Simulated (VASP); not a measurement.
# NaLiICl (P1) in VASP: single point with PBEsol

Aim: the single point of NaLiICl with PBEsol.

All numbers are computed with VASP 6.6.1; they aren't measurements. Logs are shortened: lines on timing, memory, paths and dates and some standing lists are left out, and cuts for length are marked.

**1. The cell of the first run**

The typed cell holds 16 atoms: a = 8.237 Å, b = 8.237 Å, c = 8.548 Å, α = 118.80°, β = 118.80°, γ = 90.00°.

**2. Single point, PBEsol**

Input file INCAR:

```
SYSTEM = NaLiICl
PREC     = Accurate       ! precision mode
ENCUT    = 520            ! plane-wave cutoff, eV
EDIFF    = 1E-6           ! SCF threshold, eV
ISMEAR   = -1             ! smearing method
SIGMA    = 0.0689         ! smearing width, eV
LREAL    = Auto         
LASPH    = .TRUE.         ! aspherical terms in the spheres
NELM     = 80             ! most SCF steps
ALGO     = Normal         ! electronic algorithm
ISIF     = 2              ! what is computed and relaxed
LWAVE    = .FALSE.        ! write WAVECAR
LCHARG   = .FALSE.        ! write CHGCAR
GGA      = PS             ! functional
NBANDS   = 62             ! bands
```

Input file KPOINTS:

```
Automatic mesh
0
Gamma
  2 2 2
  0.5 0.5 0.5
```

Input file POSCAR:

```
NaLiICl
1.0
    0.0000000000      8.2374674337      0.0000000000
   -8.2374674337      0.0000000000      0.0000000000
    4.1187337169     -4.1187337169      6.2565064181
Na Li I Cl
4 4 4 4
Direct
    0.5067206508      0.5003867866      0.4856807932
   -0.0224056789      0.4826086393      0.4882553930
    0.4954883726     -0.0173043072      0.4962130289
   -0.0136074812     -0.0131388906      0.4883153306
   -0.0397421490      0.5071406201      0.0030034333
    0.4692990677      0.5351808456      0.0093720035
    0.0499244715      0.0403693502      0.0340241000
    0.5502233672      0.0613102355      0.0517996751
    0.2443378878      0.2552425743     -0.0062188061
    0.7512426780      0.2437261343      0.0024852528
    0.2600961857      0.7530230510      0.0137134040
    0.7519541359      0.7541494709      0.0030219740
    0.2414491942      0.7515706647      0.4914517455
    0.7588824048      0.7608550985      0.5159163572
    0.2241251555      0.2357289647      0.4476324026
    0.7643333384      0.2324404921      0.5061679456
```

Potentials or basis: VASP PAW PBE potentials, release 64 (Na_pv, Li_sv, I, Cl).

Started as:

```
$ cat potpaw_PBE.64/Na_pv/POTCAR potpaw_PBE.64/Li_sv/POTCAR potpaw_PBE.64/I/POTCAR potpaw_PBE.64/Cl/POTCAR > POTCAR
$ mpirun -np 1 vasp_std > vasp.out
```

OUTCAR:

```text
SYSTEM = NaLiICl
   PREC = Accurate
   ENCUT = 520
   EDIFF = 1E-6
   ISMEAR = -1
   LREAL = Auto
   LASPH = .TRUE.
   NELM = 80
   ISIF = 2
   GGA = PS

 ion  position               nearest neighbor table
   1  0.507  0.500  0.486-   9 3.08
   2  0.978  0.483  0.488-  10 3.04
   3  0.495  0.983  0.496-  11 3.02  10 3.17
   4  0.986  0.987  0.488-  16 2.73  12 3.04   9 3.17
   5  0.960  0.507  0.003-  12 2.66  10 2.77
   6  0.469  0.535  0.009-  11 2.49   9 2.87  12 2.98
   7  0.050  0.040  0.034-  15 2.60   9 2.63  11 2.92  10 2.95
   8  0.550  0.061  0.052-  10 2.54   9 2.95  12 3.00
   9  0.244  0.255  0.994-   7 2.63   6 2.87   8 2.95   1 3.08   4 3.17
  10  0.751  0.244  0.002-   8 2.54   5 2.77   7 2.95   2 3.04   3 3.17
  11  0.260  0.753  0.014-   6 2.49   7 2.92   3 3.02
  12  0.752  0.754  0.003-   5 2.66   6 2.98   8 3.00   4 3.04
  13  0.241  0.752  0.491-
  14  0.759  0.761  0.516-
  15  0.224  0.236  0.448-   7 2.60
  16  0.764  0.232  0.506-   4 2.73

  LATTYP: Found a body centered tetragonal cell.
 ALAT       =     8.2374674337
 C/A-ratio  =     1.5190363952

  Lattice vectors:

 A1 = (   4.1187337168,   4.1187337169,  -6.2565064181)
 A2 = (  -4.1187337169,  -4.1187337168,  -6.2565064181)
 A3 = (  -4.1187337168,   4.1187337168,   6.2565064181)

Analysis of symmetry for initial positions (statically):
=====================================================================
 Subroutine PRICEL returns:
 Original cell was already a primitive cell.

 Routine SETGRP: Setting up the symmetry group for a
 body centered tetragonal supercell.

 Subroutine GETGRP returns: Found  1 space group operations
 (whereof  1 operations were pure point group operations)
 out of a pool of 16 trial point group operations.

The static configuration has the point symmetry C_1 .

Analysis of symmetry for dynamics (positions and initial velocities):
=====================================================================
 Subroutine PRICEL returns:
 Original cell was already a primitive cell.

 Routine SETGRP: Setting up the symmetry group for a
 body centered tetragonal supercell.

 Subroutine GETGRP returns: Found  1 space group operations
 (whereof  1 operations were pure point group operations)
 out of a pool of 16 trial point group operations.

The dynamic configuration has the point symmetry C_1 .

 Subroutine INISYM returns: Found  1 space group operations
 (whereof  1 operations are pure point group operations),
 and found     1 'primitive' translations

----------------------------------------------------------------------------------------

                                     Primitive cell

  volume of cell :     424.5407

  direct lattice vectors                    reciprocal lattice vectors
     0.000000000  8.237467434  0.000000000     0.000000000  0.121396535  0.079916804
    -8.237467434  0.000000000  0.000000000    -0.121396535  0.000000000  0.079916804
     4.118733717 -4.118733717  6.256506418     0.000000000  0.000000000  0.159833609

  length of vectors
     8.237467434  8.237467434  8.548204924     0.145340339  0.145340339  0.159833609

  position of ions in fractional coordinates (direct lattice)
     0.506720651  0.500386787  0.485680793
     0.977594321  0.482608639  0.488255393
     0.495488373  0.982695693  0.496213029
     0.986392519  0.986861109  0.488315331
     0.960257851  0.507140620  0.003003433
     0.469299068  0.535180846  0.009372003
[... 8 lines left out ...]
     0.224125155  0.235728965  0.447632403
     0.764333338  0.232440492  0.506167946

  ion indices of the primitive-cell ions
   primitive index   ion index
                 1           1
                 2           2
                 3           3
                 4           4
                 5           5
                 6           6
[... 8 lines left out ...]
                15          15
                16          16

----------------------------------------------------------------------------------------

 KPOINTS: Automatic mesh

Automatic generation of k-mesh.
 Grid dimensions read from file:
 generate k-points for:    2    2    2

 Generating k-lattice:

  Cartesian coordinates                     Fractional coordinates (reciprocal lattice)
     0.000000000  0.060698267  0.039958402     0.500000000  0.000000000  0.000000000
    -0.060698267  0.000000000  0.039958402     0.000000000  0.500000000  0.000000000
     0.000000000  0.000000000  0.079916804     0.000000000  0.000000000  0.500000000

  Length of vectors
     0.072670170  0.072670170  0.079916804

  Shift w.r.t. Gamma in fractional coordinates (k-lattice)
     0.500000000  0.500000000  0.500000000

 Subroutine IBZKPT returns following result:
 ===========================================

 Found      8 irreducible k-points:

 Following reciprocal coordinates:
            Coordinates               Weight
  0.250000  0.250000  0.250000      2.000000
  0.250000 -0.250000  0.500000      2.000000
 -0.250000  0.250000  0.250000      2.000000
  0.250000  0.250000  0.000000      2.000000
  0.250000 -0.250000  0.250000      2.000000
 -0.250000 -0.250000  0.500000      2.000000
 -0.250000 -0.250000  0.250000      2.000000
 -0.250000  0.250000  0.000000      2.000000
   k-points           NKPTS =      8   k-points in BZ     NKDIM =      8   number of bands    NBANDS=     62
   number of dos      NEDOS =    301   number of ions     NIONS =     16
   total plane-waves  NPLWV = 262144
   dimension x,y,z NGX =    64 NGY =   64 NGZ =   64
   dimension x,y,z NGXF=   128 NGYF=  128 NGZF=  128
   ions per type =               4   4   4   4
   NGX,Y,Z   is equivalent  to a cutoff of  12.92, 12.92, 12.45 a.u.
   NGXF,Y,Z  is equivalent  to a cutoff of  25.83, 25.83, 24.89 a.u.
 SYSTEM =  NaLiICl
   PREC   = accura    normal or accurate (medium, high low for compatibility)
   ISTART =      0    job   : 0-new  1-cont  2-samecut
   ICHARG =      2    charge: 1-file 2-atom 10-const
   ISPIN  =      1    spin polarized calculation?
   LNONCOLLINEAR =      F non collinear calculations
   LSORBIT =      F    spin-orbit coupling
   LASPH  =      T    aspherical Exc in radial PAW
   ENCUT  =  520.0 eV  38.22 Ry    6.18 a.u.  15.32 15.32 15.89*2*pi/ulx,y,z
   NELM   =     80;   NELMIN=  2; NELMDL= -5     # of ELM steps
   EDIFF  = 0.1E-05   stopping-criterion for ELM
   LREAL  =      T    real-space projection
   EDIFFG = 0.1E-04   stopping-criterion for IOM
   NSW    =      0    number of steps for IOM
   IBRION =     -1    ionic relax: 0-MD 1-quasi-New 2-CG
   NFREE  =      0    steps in history (QN), initial steepest desc. (CG)
   ISIF   =      2    stress and relaxation
   ISYM   =      2    0-nonsym 1-usesym 2-fastsym
   POTIM  = 0.5000    time-step for ionic-motion
   TEBEG  =    0.0;   TEEND  =   0.0 temperature during run
   PSTRESS=    0.0 pullay stress
   NELECT =      96.0000    total number of electrons
   NUPDOWN=      -1.0000    fix difference up-down
   EMIN   =  10.00;   EMAX   =-10.00  energy-range for DOS
   EFERMI =   0.00;   METHOD = LEGACY
   ISMEAR =    -1;   SIGMA  =   0.07  broadening in eV -4-tet -1-fermi 0-gaus
   EFERMI_NEDOS =   21; number of points for ismear=-14 and -15
   IALGO  =     38    algorithm
   IMIX   =      4    mixing-type and parameters
     AMIX     =   0.40;   BMIX     =  1.00
     AMIX_MAG =   1.60;   BMIX_MAG =  1.00
  volume/ion in A,a.u.               =      26.53       179.06
  Fermi-wavevector in a.u.,A,eV,Ry     =   0.997376  1.884767 13.534509  0.994758
  Thomas-Fermi vector in A             =   2.129528
   LORBIT       =      0    0 simple, 1 ext, 2 COOP (PROOUT), +10 PAW based schemes
   GGA     = PS    functional components
   LHFCALC =     F    Hartree Fock is set to
   AEXX    =    0.0000 exact exchange contribution
   IVDW    =     0    specifies the selected vdW correction
   LEPSILON=     F    determine dielectric tensor
   LRPA    =     F    only Hartree local field effects (RPA)
 non-spin polarized calculation
  energy-cutoff  :      520.00
  volume of cell :      424.54
 maximum number of plane-waves:     11444
 NGX is ok and might be reduce to    64
   NGX = 31   NGY = 31   NGZ = 31

 number of electron      96.0000008 magnetization

 Free energy of the ion-electron system (eV)
  ---------------------------------------------------
  ext. energy  EPLUGINS =         0.00000000
  ---------------------------------------------------
  free energy    TOTEN  =       -51.31788214 eV

  energy without entropy =      -51.31788214  energy(sigma->0) =      -51.31788214

 E-fermi :   2.0691     XC(G=0):  -7.9990

 val. band max:        0.3486078985   @ k =  -0.2500  -0.2500   0.5000
 cond. band min:       5.1506827357   @ k =  -0.2500   0.2500   0.0000
 fundamental gap:      4.8020748372
 Fermi energy:         2.0690533952

 k-point     1 :       0.2500    0.2500    0.2500
  band No.  band energies     occupation
      1     -43.9511      2.00000
      2     -43.9421      2.00000
      3     -43.8749      2.00000
      4     -43.6421      2.00000
      5     -21.3582      2.00000
      6     -21.3304      2.00000
[... 52 lines left out ...]
     59       7.4715      0.00000
     60       7.5707      0.00000

 k-point     2 :       0.2500   -0.2500    0.5000
  band No.  band energies     occupation
      1     -43.9511      2.00000
      2     -43.9421      2.00000
      3     -43.8749      2.00000
      4     -43.6421      2.00000
      5     -21.3582      2.00000
      6     -21.3304      2.00000
[... 52 lines left out ...]
     59       7.3387      0.00000
     60       7.5212      0.00000

 k-point     3 :      -0.2500    0.2500    0.2500
  band No.  band energies     occupation
      1     -43.9511      2.00000
      2     -43.9421      2.00000
      3     -43.8750      2.00000
      4     -43.6421      2.00000
      5     -21.3583      2.00000
      6     -21.3304      2.00000
[... 52 lines left out ...]
     59       7.4418      0.00000
     60       7.4779      0.00000

 k-point     4 :       0.2500    0.2500    0.0000
  band No.  band energies     occupation
      1     -43.9511      2.00000
      2     -43.9421      2.00000
      3     -43.8750      2.00000
      4     -43.6421      2.00000
      5     -21.3583      2.00000
      6     -21.3304      2.00000
[... 52 lines left out ...]
     59       7.4466      0.00000
     60       7.4840      0.00000

 k-point     5 :       0.2500   -0.2500    0.2500
  band No.  band energies     occupation
      1     -43.9511      2.00000
      2     -43.9421      2.00000
      3     -43.8750      2.00000
      4     -43.6421      2.00000
      5     -21.3583      2.00000
      6     -21.3304      2.00000
[... 52 lines left out ...]
     59       7.3810      0.00000
     60       7.5635      0.00000

 k-point     6 :      -0.2500   -0.2500    0.5000
  band No.  band energies     occupation
      1     -43.9511      2.00000
      2     -43.9421      2.00000
      3     -43.8750      2.00000
      4     -43.6421      2.00000
      5     -21.3583      2.00000
      6     -21.3304      2.00000
[... 52 lines left out ...]
     59       7.4111      0.00000
     60       7.5243      0.00000

 k-point     7 :      -0.2500   -0.2500    0.2500
  band No.  band energies     occupation
      1     -43.9511      2.00000
      2     -43.9421      2.00000
      3     -43.8749      2.00000
      4     -43.6420      2.00000
      5     -21.3582      2.00000
      6     -21.3304      2.00000
[... 52 lines left out ...]
     59       7.2565      0.00000
     60       7.5326      0.00000

 k-point     8 :      -0.2500    0.2500    0.0000
  band No.  band energies     occupation
      1     -43.9511      2.00000
      2     -43.9421      2.00000
      3     -43.8749      2.00000
      4     -43.6420      2.00000
      5     -21.3582      2.00000
      6     -21.3304      2.00000
[... 52 lines left out ...]
     59       7.2074      0.00000
     60       7.5216      0.00000
 [bands above 60 left out]

------------------------ aborting loop because EDIFF is reached ----------------------------------------

  FORCE on cell =-STRESS in cart. coord.  units (eV):
  Direction    XX          YY          ZZ          XY          YZ          ZX
  --------------------------------------------------------------------------------------
  -------------------------------------------------------------------------------------
  Total       -1.4443460     -1.7969072     -2.3026661      0.0757686     -0.1253875      0.0197597
  in kB       -5.4508282     -6.7813618     -8.6900492      0.2859438     -0.4732009      0.0745714
  external PRESSURE =      -6.9740797 kB  Pullay stress =       0.0000000 kB

 VOLUME and BASIS-vectors are now :
 -----------------------------------------------------------------------------
  energy-cutoff  :      520.00
  volume of cell :      424.54
      direct lattice vectors                 reciprocal lattice vectors
     0.000000000  8.237467434  0.000000000     0.000000000  0.121396535  0.079916804
    -8.237467434  0.000000000  0.000000000    -0.121396535  0.000000000  0.079916804
     4.118733717 -4.118733717  6.256506418     0.000000000  0.000000000  0.159833609

 POSITION                                       TOTAL-FORCE (eV/Angst)
 -----------------------------------------------------------------------------------
     -2.12153      2.17371      3.03866         0.004362     -0.211108      0.188490
     -1.96448      6.04191      3.05477        -0.129283      0.213667      0.250969
     -6.05115      2.03780      3.10456        -0.060793     -0.080319      0.106551
     -6.11800      6.11414      3.05515         0.077044      0.201679      0.090331
     -4.16518      7.89772      0.01879         0.049150      0.377799      0.147956
     -4.36993      3.82724      0.05864         0.444216      0.616696      0.078579
[... 8 lines left out ...]
     -0.09813      0.00255      2.80061         0.039073      0.095293     -0.035812
      0.17005      4.21140      3.16684        -0.328510     -0.222787     -0.169919
 -----------------------------------------------------------------------------------
    total drift:                                0.002537      0.006888     -0.003744

  FREE ENERGIE OF THE ION-ELECTRON SYSTEM (eV)
  ---------------------------------------------------
  free  energy   TOTEN  =       -51.3178821357 eV

  energy  without entropy=      -51.3178821357  energy(sigma->0) =      -51.31788214
```

It took 10 min on 1 thread of Intel Xeon 8259CL, shared host; peak memory 0.63 GiB.

What came out:

- Free energy: -51.3179 eV
- Largest force: 0.768 eV/Å
- Band gap on the k mesh: 4.80 eV (least direct gap 4.82 eV)

Forces on the atoms (eV/Å):
```
Na   0.004 -0.211  0.188
Na  -0.129  0.214  0.251
Na  -0.061 -0.080  0.107
Na   0.077  0.202  0.090
Li   0.049  0.378  0.148
Li   0.444  0.617  0.079
Li   0.320 -0.341  0.259
Li   0.553 -0.469  0.117
I   -0.174  0.332 -0.039
I   -0.413  0.207 -0.203
I   -0.542 -0.468 -0.278
I   -0.069 -0.219 -0.246
Cl   0.073 -0.010 -0.134
Cl   0.156 -0.024 -0.134
Cl   0.039  0.095 -0.036
Cl  -0.329 -0.223 -0.170
```

Caveat: the cutoff is under 1.25 times the usual one of these potentials, so pressure, stress and relaxed cells hold a basis-set (Pulay) error; the atoms stand as in a frame of molecular dynamics; the PAW data sets were made with another functional, which shifts forces and pressure a little; spin-orbit coupling is left out, which moves the levels of the heavy elements; a shifted mesh leaves out Γ, where band edges can lie. A k mesh can miss the band edges.
